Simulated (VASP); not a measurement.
# How plane-wave cutoff and k-mesh change a VASP run on TiTe2

How sensitive are energy, pressure and forces of TiTe2 to the plane-wave cutoff and k-mesh? The atoms are off their equilibrium sites, so that forces can be compared too. The series runs use PBEsol. The plane-wave cutoff tried: ENCUT = 160; ENCUT = 210; ENCUT = 250; ENCUT = 270; ENCUT = 320; ENCUT = 360; ENCUT = 440; ENCUT = 550. The k-mesh tried: 2 2 1; 3 3 2; 4 4 2; 5 5 3; 6 6 3; 8 8 4; 10 10 5; 13 13 7. The atoms of the start are displaced at random from the sites of a P-3m1 cell.

Calculated with VASP 6.6.1; PBEsol, no spin polarisation; plane waves and PAW (Ti_sv, Te).

### 1. The structure

Symmetry: P1, No. 1, triclinic system. Conventional cell: a = 3.777 Å, b = 3.777 Å, c = 6.498 Å, α = 90.00°, β = 90.00°, γ = 120.00°. Ti has 6 Te at 2.74 to 2.81 Å nearest. Nearest to Te lie 3 Ti at 2.74 to 2.81 Å. Nearest to Te lie 3 Ti at 2.75 to 2.80 Å. Farther neighbours and most contacts between anions are not listed.

### 2. Plane-wave cutoff: ENCUT = 160

The basis grows with ENCUT, and energy and stress both move with it. PBEsol restores the gradient expansion of exchange and is tuned for the cells of solids.

The input, INCAR:

```
SYSTEM = TiTe2
PREC = Accurate
ENCUT = 160
EDIFF = 1E-06
NELM = 100
ISMEAR = -1
SIGMA = 0.05
LREAL = .FALSE.
ALGO = Normal
GGA = PS
NBANDS = 18
LASPH = .TRUE.
LORBIT = 11
LWAVE = .FALSE.
LCHARG = .FALSE.
KPAR = 4
ISIF = 2
```

The input, POSCAR:

```
TiTe2
1.0
    3.7770000000      0.0000000000      0.0000000000
   -1.8885000000      3.2709779501      0.0000000000
    0.0000000000      0.0000000000      6.4980000000
Ti Te
1 2
Direct
    0.0055000000     -0.0059230000      0.0047060000
    0.6673940000      0.3380020000      0.2672440000
    0.3320790000      0.6664810000      0.7396000000
```

The input, KPOINTS:

```
Automatic mesh
0
Gamma
6 6 3
0 0 0
```

Potentials, in the order of the species: Ti_sv and Te (PBE family, release 64).

On the command line:

```sh
> mpirun -np 4 vasp_std
```

Output:

```text
[banner, memory and clock lines left out]
running    4 mpi-ranks, on    1 nodes
 distrk:  each k-point on    1 cores,    4 groups
 distr:  one band on    1 cores,    1 groups

 POSCAR found type information on POSCAR TiTe
 POSCAR found :  2 types and       3 ions
|                                                                             |
|               ----> ADVICE to this user running VASP <----                  |
|                                                                             |
|     You enforced a specific xc type in the INCAR file but a different       |
|     [... a line on the potential file left out ...]
|     I HOPE YOU KNOW WHAT YOU ARE DOING!                                     |
|                                                                             |

 LDA part: xc-table for (Slater+PW92), standard interpolation
 POSCAR, INCAR and KPOINTS ok, starting setup
 FFT: planning ... GRIDC
 FFT: planning ... GRID_SOFT
 FFT: planning ... GRID
 WAVECAR not read
 entering main loop
       N       E                     dE             d eps       ncg     rms          rms(c)
DAV:   1     0.576318835606E+02    0.57632E+02   -0.61801E+03  2480   0.545E+02
DAV:   2    -0.181753513132E+02   -0.75807E+02   -0.74479E+02  2588   0.163E+02
DAV:   3    -0.211630568179E+02   -0.29877E+01   -0.29583E+01  2658   0.320E+01
DAV:   4    -0.212078841047E+02   -0.44827E-01   -0.44807E-01  2694   0.400E+00
DAV:   5    -0.212089856611E+02   -0.11016E-02   -0.11015E-02  2688   0.546E-01    0.176E+01
DAV:   6    -0.191162358504E+02    0.20927E+01   -0.42036E+01  2086   0.358E+01    0.145E+01
DAV:   7    -0.175899945855E+02    0.15262E+01   -0.30564E+01  2070   0.242E+01    0.907E+00
DAV:   8    -0.170948204278E+02    0.49517E+00   -0.29646E+00  2118   0.105E+01    0.220E+00
DAV:   9    -0.171076559925E+02   -0.12836E-01   -0.12006E-01  2598   0.205E+00    0.152E+00
DAV:  10    -0.170919416731E+02    0.15714E-01   -0.21451E-01  2136   0.250E+00    0.889E-01
DAV:  11    -0.170888554888E+02    0.30862E-02   -0.28475E-02  2118   0.920E-01    0.683E-01
DAV:  12    -0.170887002358E+02    0.15525E-03   -0.29750E-03  2238   0.305E-01    0.172E-01
DAV:  13    -0.170886803172E+02    0.19919E-04   -0.57916E-05  2508   0.374E-02    0.809E-02
DAV:  14    -0.170886385499E+02    0.41767E-04   -0.14837E-04  2156   0.704E-02    0.131E-02
DAV:  15    -0.170886379867E+02    0.56322E-06   -0.44732E-06  2562   0.106E-02
   1 F= -.17088638E+02 E0= -.17082386E+02  d E =-.125040E-01
```

The job ended after 2.8 s (4 MPI ranks of AMD EPYC 9R45, shared host; peak memory 0.42 GiB; 9.2 s of CPU time).

The logs omit lines about the potential files and the build; timing stands in the text.

OUTCAR, selected parts (step 2):

```text
ion  position               nearest neighbor table
   1  0.005  0.994  0.005-   2 2.74   3 2.75   2 2.76   3 2.79   3 2.80   2 2.81
   2  0.667  0.338  0.267-   1 2.74   1 2.76   1 2.81
   3  0.332  0.666  0.740-   1 2.75   1 2.79   1 2.80

  LATTYP: Found a hexagonal cell.
 ALAT       =     3.7770000000
 C/A-ratio  =     1.7204130262

 Subroutine GETGRP returns: Found  1 space group operations
 (whereof  1 operations were pure point group operations)

The static configuration has the point symmetry C_1 .

 Found     56 irreducible k-points:

   k-points           NKPTS =     56   k-points in BZ     NKDIM =     56   number of bands    NBANDS=     18

   dimension x,y,z NGX =    16 NGY =   16 NGZ =   28
   dimension x,y,z NGXF=    32 NGYF=   32 NGZF=   56

   ENCUT  =  160.0 eV  11.76 Ry    3.43 a.u.   3.90  3.90  6.70*2*pi/ulx,y,z

   NELECT =      24.0000    total number of electrons

 k-points in reciprocal lattice and weights: Automatic mesh
   0.00000000  0.00000000  0.00000000       0.009
   0.16666667  0.00000000  0.00000000       0.019
   0.00000000  0.16666667  0.00000000       0.019
  -0.16666667  0.16666667  0.00000000       0.019
   0.33333333  0.00000000  0.00000000       0.019
   0.00000000  0.33333333  0.00000000       0.019
  -0.33333333  0.33333333  0.00000000       0.019
   0.50000000  0.00000000  0.00000000       0.009
   0.00000000  0.50000000  0.00000000       0.009
[...]
0.33333333  0.33333333  0.33333333       0.019
  -0.33333333 -0.33333333  0.33333333       0.019

 average (electrostatic) potential at core
       1 -76.2799       2 -87.1990       3 -87.1954

 E-fermi :   6.7433

 k-point     1 :       0.0000    0.0000    0.0000
  band No.  band energies     occupation
    ...
      5      -5.5724      2.00000
      6      -4.1919      2.00000
      7       1.7132      2.00000
      8       5.0115      2.00000
      9       5.0208      2.00000
     10       6.9522      0.03019
     11       6.9552      0.02849
     12       7.0817      0.00230
     13       7.3204      0.00002
     14       7.8268      0.00000
    ...

 k-point     2 :       0.1667    0.0000    0.0000
  band No.  band energies     occupation
    ...
      7       2.0643      2.00000
      8       4.3736      2.00000
      9       5.0617      2.00000
     10       5.5622      2.00000
     11       6.4187      1.99697
     12       6.8516      0.20565
     13       7.0407      0.00522
     14       7.7898      0.00000
     15       8.0248      0.00000
     16       9.4997      0.00000
    ...

 k-point     3 :       0.0000    0.1667    0.0000
  band No.  band energies     occupation
    ...
      7       2.0641      2.00000
      8       4.3751      2.00000
      9       5.0700      2.00000
     10       5.5491      2.00000
     11       6.4170      1.99707
     12       6.8560      0.19006
     13       7.0427      0.00501
     14       7.7869      0.00000
     15       8.0373      0.00000
     16       9.5133      0.00000
    ...

  Total      -18.4875560    -18.4265770    -18.7379349      0.0099432     -0.0948898      0.0052088
  in kB     -368.9655149   -367.7485248   -373.9624522      0.1984421     -1.8937638      0.1039540
  external PRESSURE =    -370.2254973 kB  Pullay stress =       0.0000000 kB

  energy-cutoff  :      160.00
  volume of cell :       80.28
      direct lattice vectors                 reciprocal lattice vectors
     3.777000000  0.000000000  0.000000000     0.264760392  0.152859484  0.000000000
    -1.888500000  3.270977950  0.000000000     0.000000000  0.305718967  0.000000000
     0.000000000  0.000000000  6.498000000     0.000000000  0.000000000  0.153893506

 POSITION                                       TOTAL-FORCE (eV/Angst)
 -----------------------------------------------------------------------------------
     -1.85654      3.25160      0.03058        -0.216194      0.159892     -0.097948
      1.88243      1.10560      1.73655         0.110281     -0.114823     -0.031893
     -0.00439      2.18004      4.80592         0.105914     -0.045069      0.129841
 -----------------------------------------------------------------------------------
    total drift:                               -0.001699      0.000916      0.002143

  FREE ENERGIE OF THE ION-ELECTRON SYSTEM (eV)
  ---------------------------------------------------
  free  energy   TOTEN  =       -17.0886379867 eV

  energy  without entropy=      -17.0761339950  energy(sigma->0) =      -17.08238599

 total charge
# of ion       s       p       d       tot
------------------------------------------
    1        2.079   6.180   2.053  10.313
    2        1.389   2.055   0.037   3.481
    3        1.389   2.048   0.036   3.473
--------------------------------------------------
tot          4.857  10.283   2.126  17.267

[... 3 further parts left out ...]
```

This run has no spin polarisation, although Ti can carry a moment. The k-mesh is coarse for a metal. The PAW data sets were made with PBE, which is usual practice but a small mismatch for other functionals.

This step gave:

| Item | Value |
| --- | --- |
| SCF cycles | 15 |
| electrons | 24 |
| bands | 18 |
| irreducible k-points | 56 |
| symmetry operations | 1 |
| free energy (TOTEN) | -17.09 eV |
| energy at zero smearing | -17.08 eV |
| Fermi energy | 6.743 eV |
| pressure | -37.02 GPa |
| metallic | yes |

The series starts at -5.6941 eV an atom and -37.02 GPa, after 15 cycles in 2.8 s.

### 3. Plane-wave cutoff: ENCUT = 210

INCAR, as its differences from that of step 2:

```diff
@@ -2,3 +2,3 @@
 PREC = Accurate
-ENCUT = 160
+ENCUT = 210
 EDIFF = 1E-06
```

POSCAR is that of step 2.

KPOINTS is that of step 2.

On the command line:

```sh
> mpirun -np 4 vasp_std
```

Output:

```text
[banner, memory and clock lines left out]
running    4 mpi-ranks, on    1 nodes
[...]
[... a notice as in an earlier step ...]

 LDA part: xc-table for (Slater+PW92), standard interpolation
 POSCAR, INCAR and KPOINTS ok, starting setup
[...]
entering main loop
       N       E                     dE             d eps       ncg     rms          rms(c)
DAV:   1     0.919225134342E+02    0.91923E+02   -0.68573E+03  2232   0.670E+02
DAV:   2    -0.138989138036E+02   -0.10582E+03   -0.10347E+03  2454   0.207E+02
DAV:   3    -0.199354019386E+02   -0.60365E+01   -0.59837E+01  2744   0.491E+01
DAV:   4    -0.200642601854E+02   -0.12886E+00   -0.12867E+00  2668   0.711E+00
[...]
DAV:  15    -0.174826660404E+02    0.31583E-05   -0.36485E-06  1946   0.130E-02    0.332E-02
DAV:  16    -0.174826631966E+02    0.28438E-05   -0.97702E-06  2440   0.199E-02    0.294E-03
DAV:  17    -0.174826632853E+02   -0.88665E-07   -0.20265E-07  1176   0.286E-03
   1 F= -.17482663E+02 E0= -.17476974E+02  d E =-.113792E-01
```

It took 3.8 s on 4 MPI ranks; peak memory 0.49 GiB.

Parts of OUTCAR (step 3):

```text
  Total       -4.1364711     -4.0613467     -4.4820400      0.0138503     -0.1013311      0.0058141
  in kB      -82.5536486    -81.0543521    -89.4503404      0.2764166     -2.0223151      0.1160344
  external PRESSURE =     -84.3527804 kB  Pullay stress =       0.0000000 kB

 POSITION                                       TOTAL-FORCE (eV/Angst)
 -----------------------------------------------------------------------------------
     -1.85654      3.25160      0.03058        -0.197504      0.146352     -0.100684
      1.88243      1.10560      1.73655         0.101156     -0.108258     -0.128205
     -0.00439      2.18004      4.80592         0.096348     -0.038094      0.228889
 -----------------------------------------------------------------------------------
    total drift:                               -0.000940      0.000538     -0.001294

  FREE ENERGIE OF THE ION-ELECTRON SYSTEM (eV)
  ---------------------------------------------------
  free  energy   TOTEN  =       -17.4826632853 eV

  energy  without entropy=      -17.4712840859  energy(sigma->0) =      -17.47697369

[... 1 part as in an earlier step ...]

[... 2 further parts left out ...]
[key lines of the parts left out:]
E-fermi :   6.6836
```

Against the run before the energy moves by -131.53 meV an atom and the pressure by +28.59 GPa, after 17 cycles in 3.8 s.

### 4. Plane-wave cutoff: ENCUT = 250

INCAR, as its differences from that of step 3:

```diff
@@ -2,3 +2,3 @@
 PREC = Accurate
-ENCUT = 210
+ENCUT = 250
 EDIFF = 1E-06
```

POSCAR is that of step 3.

KPOINTS is that of step 3.

On the command line:

```sh
> mpirun -np 4 vasp_std
```

Output:

```text
[... set-up lines as in an earlier step ...]
 entering main loop
       N       E                     dE             d eps       ncg     rms          rms(c)
DAV:   1     0.115306684628E+03    0.11531E+03   -0.74098E+03  2128   0.758E+02
DAV:   2    -0.116973501297E+02   -0.12700E+03   -0.12416E+03  2424   0.231E+02
DAV:   3    -0.196803403934E+02   -0.79830E+01   -0.79182E+01  2714   0.599E+01
DAV:   4    -0.199124504020E+02   -0.23211E+00   -0.23170E+00  2774   0.991E+00
[...]
DAV:  15    -0.175020677208E+02    0.38568E-05   -0.49080E-06  2172   0.161E-02    0.362E-02
DAV:  16    -0.175020647161E+02    0.30047E-05   -0.88668E-06  2466   0.203E-02    0.573E-03
DAV:  17    -0.175020647889E+02   -0.72775E-07   -0.30431E-07  1214   0.357E-03
   1 F= -.17502065E+02 E0= -.17496373E+02  d E =-.113842E-01
```

Elapsed: 5 s, on 4 MPI ranks; peak memory 0.49 GiB.

OUTCAR, selected parts (step 4):

```text
  Total       -1.7598086     -1.6815424     -1.8058408      0.0136629     -0.1048671      0.0055561
  in kB      -35.1213904    -33.5593936    -36.0400794      0.2726776     -2.0928854      0.1108865
  external PRESSURE =     -34.9069545 kB  Pullay stress =       0.0000000 kB

 POSITION                                       TOTAL-FORCE (eV/Angst)
 -----------------------------------------------------------------------------------
     -1.85654      3.25160      0.03058        -0.188468      0.140038     -0.099508
      1.88243      1.10560      1.73655         0.096647     -0.104784     -0.161935
     -0.00439      2.18004      4.80592         0.091821     -0.035253      0.261443
 -----------------------------------------------------------------------------------
    total drift:                                0.000854     -0.000481      0.000114

  FREE ENERGIE OF THE ION-ELECTRON SYSTEM (eV)
  ---------------------------------------------------
  free  energy   TOTEN  =       -17.5020647889 eV

  energy  without entropy=      -17.4906805825  energy(sigma->0) =      -17.49637269

[... 1 part as in an earlier step ...]

[... 2 further parts left out ...]
[key lines of the parts left out:]
E-fermi :   6.6857
```

Against the run before the energy moves by -6.47 meV an atom and the pressure by +4.94 GPa, after 17 cycles in 5 s.

### 5. Plane-wave cutoff: ENCUT = 270

INCAR, as its differences from that of step 4:

```diff
@@ -2,3 +2,3 @@
 PREC = Accurate
-ENCUT = 250
+ENCUT = 270
 EDIFF = 1E-06
```

POSCAR is that of step 4.

KPOINTS is that of step 4.

On the command line:

```sh
> mpirun -np 4 vasp_std
```

Output:

```text
[... set-up lines as in an earlier step ...]
 entering main loop
       N       E                     dE             d eps       ncg     rms          rms(c)
DAV:   1     0.121604303580E+03    0.12160E+03   -0.76753E+03  2088   0.801E+02
DAV:   2    -0.105428197591E+02   -0.13215E+03   -0.12903E+03  2344   0.241E+02
DAV:   3    -0.196755569658E+02   -0.91327E+01   -0.90670E+01  2862   0.637E+01
DAV:   4    -0.198994353922E+02   -0.22388E+00   -0.22350E+00  2676   0.977E+00
[...]
DAV:  15    -0.175044756693E+02    0.49099E-05   -0.86624E-06  2286   0.216E-02    0.303E-02
DAV:  16    -0.175044736775E+02    0.19917E-05   -0.64438E-06  2532   0.172E-02    0.388E-03
DAV:  17    -0.175044737622E+02   -0.84631E-07   -0.21146E-07  1204   0.301E-03
   1 F= -.17504474E+02 E0= -.17498747E+02  d E =-.114534E-01
```

Elapsed: 5.2 s, on 4 MPI ranks; peak memory 0.52 GiB.

OUTCAR, selected parts (step 5):

```text
  Total       -1.4385465     -1.3595871     -1.4714618      0.0137770     -0.1050506      0.0054253
  in kB      -28.7098016    -27.1339681    -29.3667088      0.2749538     -2.0965476      0.1082761
  external PRESSURE =     -28.4034928 kB  Pullay stress =       0.0000000 kB

 POSITION                                       TOTAL-FORCE (eV/Angst)
 -----------------------------------------------------------------------------------
     -1.85654      3.25160      0.03058        -0.187934      0.139657     -0.099379
      1.88243      1.10560      1.73655         0.096367     -0.104541     -0.161939
     -0.00439      2.18004      4.80592         0.091567     -0.035116      0.261318
 -----------------------------------------------------------------------------------
    total drift:                                0.000844     -0.000473      0.000109

  FREE ENERGIE OF THE ION-ELECTRON SYSTEM (eV)
  ---------------------------------------------------
  free  energy   TOTEN  =       -17.5044737622 eV

  energy  without entropy=      -17.4930203268  energy(sigma->0) =      -17.49874704

[... 1 part as in an earlier step ...]

[... 2 further parts left out ...]
[key lines of the parts left out:]
E-fermi :   6.6857
```

Against the run before the energy moves by -0.79 meV an atom and the pressure by +0.65 GPa, after 17 cycles in 5.2 s.

### 6. Plane-wave cutoff: ENCUT = 320

INCAR, as its differences from that of step 5:

```diff
@@ -2,3 +2,3 @@
 PREC = Accurate
-ENCUT = 270
+ENCUT = 320
 EDIFF = 1E-06
```

POSCAR is that of step 5.

KPOINTS is that of step 5.

On the command line:

```sh
> mpirun -np 4 vasp_std
```

Output:

```text
[... set-up lines as in an earlier step ...]
 entering main loop
       N       E                     dE             d eps       ncg     rms          rms(c)
DAV:   1     0.139049978338E+03    0.13905E+03   -0.83467E+03  2040   0.893E+02
DAV:   2    -0.797148604843E+01   -0.14702E+03   -0.14379E+03  2312   0.260E+02
DAV:   3    -0.195593239519E+02   -0.11588E+02   -0.11350E+02  2972   0.722E+01
DAV:   4    -0.198941292623E+02   -0.33481E+00   -0.33363E+00  2646   0.114E+01
[...]
DAV:  15    -0.175063111219E+02    0.52778E-05   -0.11000E-05  2428   0.248E-02    0.275E-02
DAV:  16    -0.175063094808E+02    0.16411E-05   -0.49297E-06  2056   0.153E-02    0.378E-03
DAV:  17    -0.175063095093E+02   -0.28583E-07   -0.22921E-07  1202   0.339E-03
   1 F= -.17506310E+02 E0= -.17500594E+02  d E =-.114303E-01
```

Wall time 7 s (4 MPI ranks); peak memory 0.61 GiB.

From OUTCAR (step 6):

```text
  Total       -1.3242461     -1.2456428     -1.3479295      0.0135513     -0.1050076      0.0052324
  in kB      -26.4286501    -24.8599238    -26.9013119      0.2704493     -2.0956904      0.1044257
  external PRESSURE =     -26.0632953 kB  Pullay stress =       0.0000000 kB

 POSITION                                       TOTAL-FORCE (eV/Angst)
 -----------------------------------------------------------------------------------
     -1.85654      3.25160      0.03058        -0.188556      0.140008     -0.098856
      1.88243      1.10560      1.73655         0.096662     -0.104691     -0.162262
     -0.00439      2.18004      4.80592         0.091894     -0.035317      0.261118
 -----------------------------------------------------------------------------------
    total drift:                               -0.000233      0.000160      0.000080

  FREE ENERGIE OF THE ION-ELECTRON SYSTEM (eV)
  ---------------------------------------------------
  free  energy   TOTEN  =       -17.5063095093 eV

  energy  without entropy=      -17.4948791639  energy(sigma->0) =      -17.50059434

[... 1 part as in an earlier step ...]

[... 2 further parts left out ...]
[key lines of the parts left out:]
E-fermi :   6.6856
```

Against the run before the energy moves by -0.62 meV an atom and the pressure by +0.23 GPa, after 17 cycles in 7 s.

(Part 1 of 3 ends here.)

[Lines on the potential files, build, host, timing and source positions are cut from VASP's logs without a mark.]

[Logs are printed without paths, hosts, clocks, repeated set-up lines and the standing remarks that a program may print on its own settings, such as how far it seeks lower states.]

[Hosts, paths, dates, database ids (printed as entryN), source tags and the programs' standing remarks are cut or masked in the printed files.]

[A measured line is paired with the nearest computed mode of its activity, which favours agreement.]

[In band tables of VASP the shares of atoms and orbitals are scaled to a sum of 1 inside the atoms' spheres.]
